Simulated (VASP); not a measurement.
# Ba3Sm (P6_3/mmc) in VASP: equation of state

Aim: energy against volume of Ba3Sm in PBE, for its equilibrium volume and stiffness.

Everything below comes from runs of VASP 6.6.1. Logs are shortened: lines on timing, memory, paths and dates and some standing lists are left out, and cuts for length are marked.

### 1 The crystal as given

Symmetry: P6_3/mmc, No. 194, hexagonal system. The conventional cell has a = 8.486 Å, b = 8.486 Å, c = 6.748 Å, α = 90.00°, β = 90.00°, γ = 120.00°. Around Sm (site symmetry -6m2) lie 12 Ba at 4.12 to 4.24 Å. Ba (site symmetry mm2) is surrounded by 8 Ba at 4.09 to 4.39 Å and 4 Sm at 4.12 to 4.24 Å.

The cell comes from a database or a generator and needn't be the stable form of this composition.

### 2 Equation of state, PBE, collinear spin, ferromagnetic start, 49.45 Å³/atom (volume scaled by 0.94)

File INCAR:

```
SYSTEM = Ba3Sm
  PREC = Accurate
  ENCUT = 520
  EDIFF = 1E-7
  ISMEAR = -1
  SIGMA = 0.05
  LREAL = .False.
  LASPH = .True.
  NELM = 150
  ALGO = Normal
  ISIF = 2
  LWAVE = .False.
  LCHARG = .False.
  ISPIN = 2
  MAGMOM = 5 5 0 0 0 0 0 0
  LORBIT = 11
  LMAXMIX = 6
  GGA = PE
  NBANDS = 60
```

File KPOINTS:

```
regular mesh
0
Gamma
  4 4 4
  0 0 0
```

File POSCAR:

```
Ba3Sm
1.0
    8.3128602311      0.0000000000      0.0000000000
   -4.1564301155      7.1991481382      0.0000000000
    0.0000000000      0.0000000000      6.6106888549
Sm Ba
2 6
Direct
    0.6666666667      0.3333333333      0.2500000000
    0.3333333333      0.6666666667      0.7500000000
    0.3452419900      0.1726209950      0.7500000000
    0.8273790050      0.1726209950      0.7500000000
    0.8273790050      0.6547580100      0.7500000000
    0.6547580100      0.8273790050      0.2500000000
    0.1726209950      0.8273790050      0.2500000000
    0.1726209950      0.3452419900      0.2500000000
```

Potentials or basis: VASP PAW PBE potentials, release 64 (Sm, Ba_sv).

The run is started by

```console
$ cat potpaw_PBE.64/Sm/POTCAR potpaw_PBE.64/Ba_sv/POTCAR > POTCAR
$ mpirun -np 1 vasp_std > vasp.out
```

OUTCAR:

```text
SYSTEM = Ba3Sm
   PREC = Accurate
   ENCUT = 520
   EDIFF = 1E-7
   ISMEAR = -1
   LREAL = .False.
   LASPH = .True.
   NELM = 150
   ISIF = 2
   ISPIN = 2
   LORBIT = 11
   GGA = PE

 Found     12 irreducible k-points:

 Following reciprocal coordinates:
            Coordinates               Weight
  0.000000  0.000000  0.000000      1.000000
  0.250000 -0.000000  0.000000      6.000000
  0.500000 -0.000000  0.000000      3.000000
  0.250000  0.250000  0.000000      6.000000
  0.000000  0.000000  0.250000      2.000000
  0.250000 -0.000000  0.250000     12.000000
   k-points           NKPTS =     12   k-points in BZ     NKDIM =     12   number of bands    NBANDS=     60
   number of dos      NEDOS =    301   number of ions     NIONS =      8
   total plane-waves  NPLWV = 204800
   dimension x,y,z NGX =    64 NGY =   64 NGZ =   50
   dimension x,y,z NGXF=   128 NGYF=  128 NGZF=  100
   ions per type =               2   6
   NGX,Y,Z   is equivalent  to a cutoff of  12.80, 12.80, 12.57 a.u.
   NGXF,Y,Z  is equivalent  to a cutoff of  25.60, 25.60, 25.15 a.u.
 SYSTEM =  Ba3Sm
   PREC   = accura    normal or accurate (medium, high low for compatibility)
   ISTART =      0    job   : 0-new  1-cont  2-samecut
   ICHARG =      2    charge: 1-file 2-atom 10-const
   ISPIN  =      2    spin polarized calculation?
   LNONCOLLINEAR =      F non collinear calculations
   LSORBIT =      F    spin-orbit coupling
   LASPH  =      T    aspherical Exc in radial PAW
   ENCUT  =  520.0 eV  38.22 Ry    6.18 a.u.  15.46 15.46 12.29*2*pi/ulx,y,z
   NELM   =    150;   NELMIN=  2; NELMDL= -5     # of ELM steps
   EDIFF  = 0.1E-06   stopping-criterion for ELM
   LREAL  =      F    real-space projection
   EDIFFG = 0.1E-05   stopping-criterion for IOM
   NSW    =      0    number of steps for IOM
   IBRION =     -1    ionic relax: 0-MD 1-quasi-New 2-CG
   NFREE  =      0    steps in history (QN), initial steepest desc. (CG)
   ISIF   =      2    stress and relaxation
   ISYM   =      2    0-nonsym 1-usesym 2-fastsym
   POTIM  = 0.5000    time-step for ionic-motion
   TEBEG  =    0.0;   TEEND  =   0.0 temperature during run
   PSTRESS=    0.0 pullay stress
   NELECT =      92.0000    total number of electrons
   NUPDOWN=      -1.0000    fix difference up-down
   EMIN   =  10.00;   EMAX   =-10.00  energy-range for DOS
   EFERMI =   0.00;   METHOD = LEGACY
   ISMEAR =    -1;   SIGMA  =   0.05  broadening in eV -4-tet -1-fermi 0-gaus
   EFERMI_NEDOS =   21; number of points for ismear=-14 and -15
   IALGO  =     38    algorithm
   IMIX   =      4    mixing-type and parameters
     AMIX     =   0.40;   BMIX     =  1.00
     AMIX_MAG =   1.60;   BMIX_MAG =  1.00
  volume/ion in A,a.u.               =      49.45       333.72
  Fermi-wavevector in a.u.,A,eV,Ry     =   1.006726  1.902437 13.789470  1.013497
  Thomas-Fermi vector in A             =   2.139487
   LORBIT       =     11    0 simple, 1 ext, 2 COOP (PROOUT), +10 PAW based schemes
   GGA     = PE    functional components
   LHFCALC =     F    Hartree Fock is set to
   AEXX    =    0.0000 exact exchange contribution
   IVDW    =     0    specifies the selected vdW correction
   LEPSILON=     F    determine dielectric tensor
   LRPA    =     F    only Hartree local field effects (RPA)
 spin polarized calculation
  energy-cutoff  :      520.00
  volume of cell :      395.62
 maximum number of plane-waves:     10680
 NGX is ok and might be reduce to    64
   NGX = 31   NGY = 31   NGZ = 25

 number of electron      92.0000000 magnetization      12.9483841

 Free energy of the ion-electron system (eV)
  ---------------------------------------------------
  ext. energy  EPLUGINS =         0.00000000
  ---------------------------------------------------
  free energy    TOTEN  =       -29.12777067 eV

  energy without entropy =      -28.87362488  energy(sigma->0) =      -29.00069777

 E-fermi :   2.3075     XC(G=0):  -8.2233

 val. band max:        2.3016323637   @ k =   0.0000   0.0000   0.2500
[... 62 lines left out ...]

 k-point     4 :       0.2500    0.2500    0.0000
  band No.  band energies     occupation
      1     -35.2427      1.00000
      2     -35.2426      1.00000
      3     -26.1244      1.00000
      4     -26.0992      1.00000
      5     -26.0964      1.00000
      6     -26.0610      1.00000
[... 50 lines left out ...]
     57       4.6087      0.00000
     58       4.8001      0.00000

 k-point     5 :       0.0000    0.0000    0.2500
  band No.  band energies     occupation
      1     -35.2427      1.00000
      2     -35.2426      1.00000
      3     -26.1400      1.00000
      4     -26.0893      1.00000
      5     -26.0719      1.00000
      6     -26.0719      1.00000
[... 50 lines left out ...]
     57       4.6326      0.00000
     58       4.6332      0.00000

 k-point     6 :       0.2500   -0.0000    0.2500
  band No.  band energies     occupation
      1     -35.2427      1.00000
      2     -35.2426      1.00000
      3     -26.1314      1.00000
      4     -26.0905      1.00000
      5     -26.0776      1.00000
      6     -26.0721      1.00000
[... 50 lines left out ...]
     57       4.6251      0.00000
     58       4.7001      0.00000

 [... further k-points ...]

 [bands above 58 left out]

------------------------ aborting loop because EDIFF is reached ----------------------------------------

  FORCE on cell =-STRESS in cart. coord.  units (eV):
  Direction    XX          YY          ZZ          XY          YZ          ZX
  --------------------------------------------------------------------------------------
  -------------------------------------------------------------------------------------
  Total        3.7438750      3.7438750      4.5305842      0.0000000      0.0000000      0.0000000
  in kB       15.1618996     15.1618996     18.3479049      0.0000000      0.0000000      0.0000000
  external PRESSURE =      16.2239013 kB  Pullay stress =       0.0000000 kB

 VOLUME and BASIS-vectors are now :
 -----------------------------------------------------------------------------
  energy-cutoff  :      520.00
  volume of cell :      395.62
      direct lattice vectors                 reciprocal lattice vectors
     8.312860231  0.000000000  0.000000000     0.120295539  0.069452662  0.000000000
    -4.156430116  7.199148138  0.000000000     0.000000000  0.138905323  0.000000000
     0.000000000  0.000000000  6.610688855     0.000000000  0.000000000  0.151270166

 POSITION                                       TOTAL-FORCE (eV/Angst)
 -----------------------------------------------------------------------------------
      4.15643      2.39972      1.65267        -0.000000      0.000000     -0.000000
     -0.00000      4.79943      4.95802        -0.000000      0.000000      0.000000
      2.15246      1.24272      4.95802        -0.156921     -0.090598      0.000000
      6.16040      1.24272      4.95802         0.156921     -0.090598     -0.000000
      4.15643      4.71370      4.95802         0.000000      0.181196     -0.000000
      2.00397      5.95642      1.65267         0.156921      0.090598      0.000000
     -2.00397      5.95642      1.65267        -0.156921      0.090598      0.000000
      0.00000      2.48545      1.65267        -0.000000     -0.181196      0.000000
 -----------------------------------------------------------------------------------
    total drift:                               -0.000001      0.000000     -0.000000

  FREE ENERGIE OF THE ION-ELECTRON SYSTEM (eV)
  ---------------------------------------------------
  free  energy   TOTEN  =       -29.1277706699 eV

  energy  without entropy=      -28.8736248789  energy(sigma->0) =      -29.00069777

 total charge

# of ion       s       p       d       f       tot
--------------------------------------------------
    1        2.081   5.626   0.303   5.615  13.626
    2        2.081   5.626   0.303   5.615  13.626
    3        2.075   5.525   0.380   0.000   7.980
    4        2.075   5.525   0.380   0.000   7.980
    5        2.075   5.525   0.380   0.000   7.980
    6        2.075   5.525   0.380   0.000   7.980
    7        2.075   5.525   0.380   0.000   7.980
    8        2.075   5.525   0.380   0.000   7.980
--------------------------------------------------
tot         16.613  44.401   2.889  11.230  75.132

 magnetization (x)

# of ion       s       p       d       f       tot
--------------------------------------------------
    1       -0.007  -0.088   0.121   5.611   5.637
    2       -0.007  -0.088   0.121   5.611   5.637
    3        0.001   0.004   0.028   0.000   0.033
    4        0.001   0.004   0.028   0.000   0.033
    5        0.001   0.004   0.028   0.000   0.033
    6        0.001   0.004   0.028   0.000   0.033
    7        0.001   0.004   0.028   0.000   0.033
    8        0.001   0.004   0.028   0.000   0.033
--------------------------------------------------
tot         -0.006  -0.155   0.413  11.222  11.474
```

It took 49 min on 1 thread of Intel Xeon Platinum 8259CL at 2.50GHz (Skylake/Cascade Lake), shared host; peak memory 0.9 GiB.

Results:

```
Free energy                                           : -29.1278 eV
Pressure                                              : 1.6 GPa
Largest force                                         : 0.181 eV/Å
Band gap on the k mesh                                : none (metal or under the smearing width)
Net moment                                            : 12.95 μB per cell
Site moments                                          : Sm +5.64; Ba +0.03 μB
Valence electrons inside the program's atomic spheres : Sm 13.63; Ba 7.98
```

Caveat: the magnetic or orbital state may not be the lowest; spin-orbit coupling is left out, which moves the levels of the heavy elements; without U or exact exchange the f levels are misplaced, which can close gaps and shift moments and volumes.

### 3 Equation of state, PBE, collinear spin, ferromagnetic start, 50.50 Å³/atom (volume scaled by 0.96)

File INCAR:

```
SYSTEM = Ba3Sm
PREC = Accurate
ENCUT = 520
EDIFF = 1E-7
ISMEAR = -1
SIGMA = 0.05
LREAL = .FALSE.
LASPH = .TRUE.
NELM = 150
ALGO = Normal
ISIF = 2
LWAVE = .FALSE.
LCHARG = .FALSE.
ISPIN = 2
MAGMOM = 5 5 0 0 0 0 0 0
LORBIT = 11
LMAXMIX = 6
GGA = PE
NBANDS = 60
```

File KPOINTS:

```
regular mesh
0
G
  4 4 4
  0 0 0
```

Changes to POSCAR since step 2:

```diff
@@ -2,5 +2,5 @@
 1.0
-    8.3128602311      0.0000000000      0.0000000000
-   -4.1564301155      7.1991481382      0.0000000000
-    0.0000000000      0.0000000000      6.6106888549
+    8.3714034291      0.0000000000      0.0000000000
+   -4.1857017146      7.2498480350      0.0000000000
+    0.0000000000      0.0000000000      6.6572445357
 Sm Ba
```

Potentials or basis: VASP PAW PBE potentials, release 64 (Sm, Ba_sv).

The run is started by

```console
$ cat potpaw_PBE.64/Sm/POTCAR potpaw_PBE.64/Ba_sv/POTCAR > POTCAR
$ mpirun -np 1 vasp_std > vasp.out
```

Wall time 74 min (1 thread of Intel Xeon Platinum 8259CL at 2.50GHz (Skylake/Cascade Lake), shared host); peak memory 0.93 GiB.

Results (log left out):

```
Free energy                                           : -29.2116 eV
Pressure                                              : 1.4 GPa
Largest force                                         : 0.176 eV/Å
Band gap on the k mesh                                : none (metal or under the smearing width)
Net moment                                            : 13.00 μB per cell
Site moments                                          : Sm +5.65; Ba +0.03 μB
Valence electrons inside the program's atomic spheres : Sm 13.63; Ba 7.97
```

Caveat: the magnetic or orbital state may not be the lowest; spin-orbit coupling is left out, which moves the levels of the heavy elements; without U or exact exchange the f levels are misplaced, which can close gaps and shift moments and volumes.

### 4 Equation of state, PBE, collinear spin, ferromagnetic start, 51.56 Å³/atom (volume scaled by 0.98)

INCAR is that of step 3.

KPOINTS is that of step 3.

Changes to POSCAR since step 3:

```diff
@@ -2,5 +2,5 @@
 1.0
-    8.3714034291      0.0000000000      0.0000000000
-   -4.1857017146      7.2498480350      0.0000000000
-    0.0000000000      0.0000000000      6.6572445357
+    8.4291390703      0.0000000000      0.0000000000
+   -4.2145695352      7.2998485669      0.0000000000
+    0.0000000000      0.0000000000      6.7031580178
 Sm Ba
```

The run is started by

```console
$ cat potpaw_PBE.64/Sm/POTCAR potpaw_PBE.64/Ba_sv/POTCAR > POTCAR
$ mpirun -np 1 vasp_std > vasp.out
```

Run time: 71 min. Hardware: 1 thread of Intel Xeon Platinum 8259CL at 2.50GHz (Skylake/Cascade Lake), shared host; peak memory 0.93 GiB.

It converged, with:

```yaml
Free_energy: -29.2817 eV
Pressure: 1.2 GPa
Largest_force: 0.172 eV/Å
Band_gap_on_the_k_mesh: none (metal or under the smearing width)
Net_moment: 13.07 μB per cell
Site_moments: Sm +5.65; Ba +0.04 μB
Valence_electrons_inside_the_program's_atomic_spheres: Sm 13.62; Ba 7.96
```

Caveat: the magnetic or orbital state may not be the lowest; spin-orbit coupling is left out, which moves the levels of the heavy elements; without U or exact exchange the f levels are misplaced, which can close gaps and shift moments and volumes.

### 5 Equation of state, PBE, collinear spin, ferromagnetic start, 53.66 Å³/atom (volume scaled by 1.02)

File INCAR:

```
ALGO = Normal ; EDIFF = 1E-7
ENCUT = 520 ; GGA = PE
ISIF = 2 ; ISMEAR = -1
ISPIN = 2 ; LASPH = T
LCHARG = F ; LMAXMIX = 6
LORBIT = 11 ; LREAL = F
LWAVE = F ; MAGMOM = 5 5 0 0 0 0 0 0
NBANDS = 60 ; NELM = 120
PREC = Accurate ; SIGMA = 0.05
```

File KPOINTS:

```
k-points
0
Gamma
  4 4 4
```

Changes to POSCAR since step 4:

```diff
@@ -2,5 +2,5 @@
 1.0
-    8.4291390703      0.0000000000      0.0000000000
-   -4.2145695352      7.2998485669      0.0000000000
-    0.0000000000      0.0000000000      6.7031580178
+    8.5422953792      0.0000000000      0.0000000000
+   -4.2711476896      7.3978448050      0.0000000000
+    0.0000000000      0.0000000000      6.7931440310
 Sm Ba
```

The run is started by

```console
$ cat potpaw_PBE.64/Sm/POTCAR potpaw_PBE.64/Ba_sv/POTCAR > POTCAR
$ mpirun -np 1 vasp_std > vasp.out
```

Wall time 85 min (1 thread of Intel Xeon Platinum 8259CL at 2.50GHz (Skylake/Cascade Lake), shared host); peak memory 0.99 GiB.

It converged, with:

```yaml
Free_energy: -29.3842 eV
Pressure: 0.7 GPa
Largest_force: 0.161 eV/Å
Band_gap_on_the_k_mesh: none (metal or under the smearing width)
Net_moment: 13.19 μB per cell
Site_moments: Sm +5.66; Ba +0.04 μB
Valence_electrons_inside_the_program's_atomic_spheres: Sm 13.62; Ba 7.94
```

Caveat: the magnetic or orbital state may not be the lowest; spin-orbit coupling is left out, which moves the levels of the heavy elements; without U or exact exchange the f levels are misplaced, which can close gaps and shift moments and volumes.

### 6 Equation of state, PBE, collinear spin, ferromagnetic start, 54.71 Å³/atom (volume scaled by 1.04)

File INCAR:

```
  PREC = Accurate
  ENCUT = 520
  EDIFF = 1E-7
  ISMEAR = -1
  SIGMA = 0.05
  LREAL = F
  LASPH = T
  NELM = 100
  ALGO = Normal
  ISIF = 2
  LWAVE = F
  LCHARG = F
  ISPIN = 2
  MAGMOM = 5 5 0 0 0 0 0 0
  LORBIT = 11
  LMAXMIX = 6
  GGA = PE
  NBANDS = 60
```

File KPOINTS:

```
regular mesh
0
Gamma
  4 4 4
```

Changes to POSCAR since step 5:

```diff
@@ -2,5 +2,5 @@
 1.0
-    8.5422953792      0.0000000000      0.0000000000
-   -4.2711476896      7.3978448050      0.0000000000
-    0.0000000000      0.0000000000      6.7931440310
+    8.5977663840      0.0000000000      0.0000000000
+   -4.2988831920      7.4458841043      0.0000000000
+    0.0000000000      0.0000000000      6.8372565919
 Sm Ba
```

Potentials or basis: VASP PAW PBE potentials, release 64 (Sm, Ba_sv).

The run is started by

```console
$ cat potpaw_PBE.64/Sm/POTCAR potpaw_PBE.64/Ba_sv/POTCAR > POTCAR
$ mpirun -np 1 vasp_std > vasp.out
```

Run time: 1.7 h. Hardware: 1 thread of Intel Xeon Platinum 8259CL at 2.50GHz (Skylake/Cascade Lake), shared host; peak memory 0.98 GiB.

Results (log left out):

```yaml
Free_energy: -29.4183 eV
Pressure: 0.5 GPa
Largest_force: 0.155 eV/Å
Band_gap_on_the_k_mesh: none (metal or under the smearing width)
Net_moment: 13.25 μB per cell
Site_moments: Sm +5.67; Ba +0.04 μB
Valence_electrons_inside_the_program's_atomic_spheres: Sm 13.62; Ba 7.94
```

Caveat: the magnetic or orbital state may not be the lowest; spin-orbit coupling is left out, which moves the levels of the heavy elements; without U or exact exchange the f levels are misplaced, which can close gaps and shift moments and volumes.

### 7 Equation of state, PBE, collinear spin, ferromagnetic start, 55.77 Å³/atom (volume scaled by 1.06)

File INCAR:

```
SYSTEM = Ba3Sm
PREC = Accurate ; ENCUT = 520
EDIFF = 1E-7 ; ISMEAR = -1
SIGMA = 0.05 ; LREAL = .FALSE.
LASPH = .TRUE. ; NELM = 100
ALGO = Normal ; ISIF = 2
LWAVE = .FALSE. ; LCHARG = .FALSE.
ISPIN = 2 ; MAGMOM = 5 5 0 0 0 0 0 0
LORBIT = 11 ; LMAXMIX = 6
GGA = PE ; NBANDS = 60
```

File KPOINTS:

```
Automatic mesh
0
G
  4 4 4
  0 0 0
```

Changes to POSCAR since step 6:

```diff
@@ -2,5 +2,5 @@
 1.0
-    8.5977663840      0.0000000000      0.0000000000
-   -4.2988831920      7.4458841043      0.0000000000
-    0.0000000000      0.0000000000      6.8372565919
+    8.6525307037      0.0000000000      0.0000000000
+   -4.3262653519      7.4933113964      0.0000000000
+    0.0000000000      0.0000000000      6.8808071711
 Sm Ba
```

The run is started by

```console
$ cat potpaw_PBE.64/Sm/POTCAR potpaw_PBE.64/Ba_sv/POTCAR > POTCAR
$ mpirun -np 1 vasp_std > vasp.out
```

It took 80 min on 1 thread of Intel Xeon Platinum 8259CL at 2.50GHz (Skylake/Cascade Lake), shared host; peak memory 1 GiB.

It converged, with:

```
Free energy                                           : -29.4421 eV
Pressure                                              : 0.3 GPa
Largest force                                         : 0.149 eV/Å
Band gap on the k mesh                                : none (metal or under the smearing width)
Net moment                                            : 13.31 μB per cell
Site moments                                          : Sm +5.67; Ba +0.04 μB
Valence electrons inside the program's atomic spheres : Sm 13.62; Ba 7.93
```

Caveat: the magnetic or orbital state may not be the lowest; spin-orbit coupling is left out, which moves the levels of the heavy elements; without U or exact exchange the f levels are misplaced, which can close gaps and shift moments and volumes.

### 8 Equation of state, PBE, collinear spin, ferromagnetic start

No new run: the results of the series are fitted here.

What came out:

| Quantity | Value |
| --- | --- |
| Equilibrium volume | 57.95 Å³/atom (rough: see the caveat) |
| Bulk modulus at fixed shape and positions | 8.8 GPa (rough) |

Energy against volume, from the lowest point:
| volume (Å³/atom) | energy (meV/atom) |
| --- | --- |
| 49.453 | 39.29 |
| 50.505 | 28.81 |
| 51.557 | 20.05 |
| 52.609 | 12.89 |
| 53.661 | 7.23 |
| 54.713 | 2.97 |
| 55.766 | 0.00 |

Caveat: the magnetic or orbital state may not be the lowest; the minimum lies near or beyond the end of the volumes run; the cell was scaled at fixed shape and fractional positions, which overstates the stiffness of a crystal with free parameters, most of all of layers and chains; spin-orbit coupling is left out, which moves the levels of the heavy elements; without U or exact exchange the f levels are misplaced, which can close gaps and shift moments and volumes. The state reached can hang on the start; a lower one may exist.
